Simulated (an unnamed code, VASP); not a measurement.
# Cross-check of Cr3PdN between VASP and the unnamed code, part 2 of 3

One calculation is typed for both programs; each brings its own data sets. How far apart do they land? The cell is taken from a series of runs on this material, whose earlier steps may have relaxed, scaled, displaced or heated it; both programs get it as it stands.

VASP 6.6.1 and the unnamed code.

So far: Set-up; VASP: zone-centre phonons, PBEsol.

## (2) VASP: zone-centre phonons, PBEsol (continued)

Level of this step: PBEsol, no spin polarisation; plane waves and PAW (Cr_pv, Pd, N) (VASP).

Parts of OUTCAR (step 2):

```text
ion  position               nearest neighbor table
   1  0.500  0.000  0.500-   5 1.87   5 1.87   4 2.65   2 2.65   3 2.65   4 2.65   2 2.65   3 2.65
                             3 2.65   3 2.65   2 2.65   4 2.65   4 2.65   2 2.65
   2  0.000  0.500  0.500-   5 1.87   5 1.87   4 2.65   1 2.65   3 2.65   4 2.65   1 2.65   4 2.65
                             4 2.65   1 2.65   3 2.65   3 2.65   3 2.65   1 2.65
   3  0.500  0.500  0.000-   5 1.87   5 1.87   4 2.65   1 2.65   1 2.65   2 2.65   2 2.65   1 2.65
                             4 2.65   1 2.65   2 2.65   4 2.65   2 2.65   4 2.65
   4  0.000  0.000  0.000-   1 2.65   2 2.65   3 2.65   1 2.65   2 2.65   2 2.65   3 2.65   2 2.65
                             1 2.65   3 2.65   1 2.65   3 2.65
   5  0.500  0.500  0.500-   1 1.87   2 1.87   3 1.87   3 1.87   1 1.87   2 1.87

  LATTYP: Found a simple cubic cell.
 ALAT       =     3.7476645041

 Subroutine GETGRP returns: Found 48 space group operations
 (whereof 48 operations were pure point group operations)

The static configuration has the point symmetry O_h .

 Found     84 irreducible k-points:

   k-points           NKPTS =     84   k-points in BZ     NKDIM =     84   number of bands    NBANDS=     31

   dimension x,y,z NGX =    30 NGY =   30 NGZ =   30
   dimension x,y,z NGXF=    60 NGYF=   60 NGZF=   60

   ENCUT  =  600.0 eV  44.10 Ry    6.64 a.u.   7.49  7.49  7.49*2*pi/ulx,y,z

   NELECT =      51.0000    total number of electrons

 k-points in reciprocal lattice and weights: Automatic mesh
   0.00000000  0.00000000  0.00000000       0.001
   0.08333333  0.00000000  0.00000000       0.003
   0.16666667  0.00000000  0.00000000       0.003
   0.25000000  0.00000000  0.00000000       0.003
   0.33333333  0.00000000  0.00000000       0.003
   0.41666667  0.00000000  0.00000000       0.003
   0.50000000  0.00000000  0.00000000       0.002
   0.08333333  0.08333333  0.00000000       0.007
   0.16666667  0.08333333  0.00000000       0.014
[...]
0.33333333  0.33333333  0.25000000       0.014
[...]
POSITION                                       TOTAL-FORCE (eV/Angst)
 -----------------------------------------------------------------------------------
      1.87383      0.00000      1.87383         0.000000      0.000000      0.000000
      0.00000      1.87383      1.87383         0.000000      0.000000      0.000000
      1.87383      1.87383      0.00000         0.000000      0.000000      0.000000
      0.00000      0.00000      0.00000         0.000000      0.000000      0.000000
      1.87383      1.87383      1.87383         0.000000      0.000000      0.000000
 -----------------------------------------------------------------------------------
    total drift:                                0.000000      0.000000     -0.000000

 Eigenvectors and eigenvalues of the dynamical matrix
 ----------------------------------------------------

   1 f  =   22.104730 THz   138.888118 2PiTHz  737.334442 cm-1    91.417779 meV
             X         Y         Z           dx          dy          dz
      1.873832  0.000000  1.873832    -0.000000    0.000000    0.024338
      0.000000  1.873832  1.873832     0.000000   -0.000000    0.024338
      1.873832  1.873832  0.000000    -0.000000   -0.000000   -0.496309
      0.000000  0.000000  0.000000     0.000000    0.000000   -0.001652
      1.873832  1.873832  1.873832    -0.000000   -0.000000    0.867462

   2 f  =   22.104730 THz   138.888118 2PiTHz  737.334442 cm-1    91.417779 meV
             X         Y         Z           dx          dy          dz
      1.873832  0.000000  1.873832     0.000144   -0.496300   -0.000000
      0.000000  1.873832  1.873832    -0.002928    0.024338   -0.000000
      1.873832  1.873832  0.000000     0.000144    0.024338   -0.000000
      0.000000  0.000000  0.000000    -0.000010   -0.001652    0.000000
      1.873832  1.873832  1.873832     0.005118    0.867447    0.000000

   3 f  =   22.104730 THz   138.888118 2PiTHz  737.334442 cm-1    91.417779 meV
             X         Y         Z           dx          dy          dz
      1.873832  0.000000  1.873832    -0.024338   -0.002928    0.000000
      0.000000  1.873832  1.873832     0.496300    0.000144    0.000000
      1.873832  1.873832  0.000000    -0.024338    0.000144    0.000000
      0.000000  0.000000  0.000000     0.001652   -0.000010   -0.000000
      1.873832  1.873832  1.873832    -0.867447    0.005118    0.000000

   4 f  =    6.333830 THz    39.796625 2PiTHz  211.273815 cm-1    26.194603 meV
             X         Y         Z           dx          dy          dz
      1.873832  0.000000  1.873832    -0.486278    0.002545   -0.033924
      0.000000  1.873832  1.873832    -0.054235    0.022823   -0.033924
      1.873832  1.873832  0.000000    -0.486278    0.022823   -0.003784
      0.000000  0.000000  0.000000     0.719097   -0.033750    0.050166
      1.873832  1.873832  1.873832    -0.002374    0.000111   -0.000166

   5 f  =    6.333830 THz    39.796625 2PiTHz  211.273815 cm-1    26.194603 meV
             X         Y         Z           dx          dy          dz
      1.873832  0.000000  1.873832     0.022437    0.054364    0.006310
      0.000000  1.873832  1.873832     0.002502    0.487437    0.006310
      1.873832  1.873832  0.000000     0.022437    0.487437    0.000704
      0.000000  0.000000  0.000000    -0.033180   -0.720811   -0.009331
      1.873832  1.873832  1.873832     0.000110    0.002379    0.000031

   6 f  =    6.333830 THz    39.796625 2PiTHz  211.273815 cm-1    26.194603 meV
             X         Y         Z           dx          dy          dz
      1.873832  0.000000  1.873832     0.034180    0.000527   -0.486772
      0.000000  1.873832  1.873832     0.003812    0.004728   -0.486772
      1.873832  1.873832  0.000000     0.034180    0.004728   -0.054290
      0.000000  0.000000  0.000000    -0.050545   -0.006992    0.719828
      1.873832  1.873832  1.873832     0.000167    0.000023   -0.002376

   7 f  =    2.267204 THz    14.245261 2PiTHz   75.625776 cm-1     9.376397 meV
             X         Y         Z           dx          dy          dz
      1.873832  0.000000  1.873832    -0.249320    0.248348   -0.051753
      0.000000  1.873832  1.873832     0.693361   -0.089302   -0.051753
      1.873832  1.873832  0.000000    -0.249320   -0.089302    0.143926
      0.000000  0.000000  0.000000    -0.283550   -0.101562   -0.058859
      1.873832  1.873832  1.873832     0.410149    0.146907    0.085138

   8 f  =    2.267204 THz    14.245261 2PiTHz   75.625776 cm-1     9.376397 meV
             X         Y         Z           dx          dy          dz
      1.873832  0.000000  1.873832    -0.099571   -0.677812    0.059122
      0.000000  1.873832  1.873832     0.276909    0.243729    0.059122
      1.873832  1.873832  0.000000    -0.099571    0.243729   -0.164419
      0.000000  0.000000  0.000000    -0.113242    0.277191    0.067239
      1.873832  1.873832  1.873832     0.163802   -0.400951   -0.097260

   9 f  =    2.267204 THz    14.245261 2PiTHz   75.625776 cm-1     9.376397 meV
             X         Y         Z           dx          dy          dz
      1.873832  0.000000  1.873832    -0.027179    0.205024    0.258147
      0.000000  1.873832  1.873832     0.075586   -0.073723    0.258147
      1.873832  1.873832  0.000000    -0.027179   -0.073723   -0.717908
      0.000000  0.000000  0.000000    -0.030911   -0.083845    0.293588
      1.873832  1.873832  1.873832     0.044712    0.121280   -0.424670

  10 f/i=    0.003173 THz     0.019939 2PiTHz    0.105854 cm-1     0.013124 meV
             X         Y         Z           dx          dy          dz
      1.873832  0.000000  1.873832    -0.424446    0.088568    0.020504
      0.000000  1.873832  1.873832    -0.423452    0.088776    0.020504
      1.873832  1.873832  0.000000    -0.424446    0.088776    0.020456
      0.000000  0.000000  0.000000    -0.606712    0.126898    0.029309
      1.873832  1.873832  1.873832    -0.219612    0.045933    0.010609

  11 f/i=    0.003173 THz     0.019939 2PiTHz    0.105854 cm-1     0.013124 meV
             X         Y         Z           dx          dy          dz
      1.873832  0.000000  1.873832    -0.017372    0.017009   -0.433433
      0.000000  1.873832  1.873832    -0.017331    0.017049   -0.433433
      1.873832  1.873832  0.000000    -0.017372    0.017049   -0.432418
      0.000000  0.000000  0.000000    -0.024832    0.024370   -0.619557
      1.873832  1.873832  1.873832    -0.008988    0.008821   -0.224261

  12 f/i=    0.003173 THz     0.019939 2PiTHz    0.105854 cm-1     0.013124 meV
             X         Y         Z           dx          dy          dz
      1.873832  0.000000  1.873832    -0.089442   -0.423605   -0.013117
      0.000000  1.873832  1.873832    -0.089232   -0.424599   -0.013117
      1.873832  1.873832  0.000000    -0.089442   -0.424599   -0.013086
      0.000000  0.000000  0.000000    -0.127850   -0.606930   -0.018749
      1.873832  1.873832  1.873832    -0.046278   -0.219691   -0.006787

  13 f/i=    1.799298 THz    11.305322 2PiTHz   60.018116 cm-1     7.441295 meV
             X         Y         Z           dx          dy          dz
      1.873832  0.000000  1.873832    -0.002761    0.000000    0.697791
      0.000000  1.873832  1.873832    -0.000000   -0.114369   -0.697791
      1.873832  1.873832  0.000000     0.002761    0.114369    0.000000
      0.000000  0.000000  0.000000    -0.000000   -0.000000   -0.000000
      1.873832  1.873832  1.873832    -0.000000    0.000000    0.000000

  14 f/i=    1.799298 THz    11.305322 2PiTHz   60.018116 cm-1     7.441295 meV
             X         Y         Z           dx          dy          dz
      1.873832  0.000000  1.873832     0.133793    0.000000    0.112820
      0.000000  1.873832  1.873832    -0.000000    0.685107   -0.112820
      1.873832  1.873832  0.000000    -0.133793   -0.685107    0.000000
      0.000000  0.000000  0.000000     0.000000    0.000000   -0.000000
      1.873832  1.873832  1.873832    -0.000000    0.000000    0.000000

  15 f/i=    1.799298 THz    11.305322 2PiTHz   60.018116 cm-1     7.441295 meV
             X         Y         Z           dx          dy          dz
      1.873832  0.000000  1.873832     0.694328    0.000000   -0.018965
      0.000000  1.873832  1.873832    -0.000000   -0.132471    0.018965
      1.873832  1.873832  0.000000    -0.694328    0.132471   -0.000000
      0.000000  0.000000  0.000000     0.000000    0.000000    0.000000
      1.873832  1.873832  1.873832    -0.000000    0.000000   -0.000000

 ELASTIC MODULI CONTR FROM IONIC RELAXATION (kBar)
 Direction    XX          YY          ZZ          XY          YZ          ZX
 --------------------------------------------------------------------------------
 XX           0.0000      0.0000      0.0000      0.0000      0.0000      0.0000
 YY           0.0000      0.0000      0.0000      0.0000      0.0000      0.0000
 ZZ           0.0000      0.0000      0.0000      0.0000      0.0000      0.0000
 XY           0.0000      0.0000      0.0000      0.0000      0.0000      0.0000
 YZ           0.0000      0.0000      0.0000      0.0000      0.0000      0.0000
 ZX           0.0000      0.0000      0.0000      0.0000      0.0000      0.0000
 --------------------------------------------------------------------------------
```

This run has no spin polarisation, so a moment on Cr, if there is one, isn't seen. Its electron count is odd, so without a moment it is a metal by construction.

(Part 2 of 3 ends here.)

[Lines on the potential files, build, host, timing and source positions are cut from VASP's logs without a mark.]

[Logs are printed without paths, hosts, clocks, repeated set-up lines and the standing remarks that a program may print on its own settings, such as how far it seeks lower states.]

[Hosts, paths, dates, database ids (printed as entryN), source tags and the programs' standing remarks are cut or masked in the printed files.]

[VASP runs that did not converge can be left out without a line of their own.]
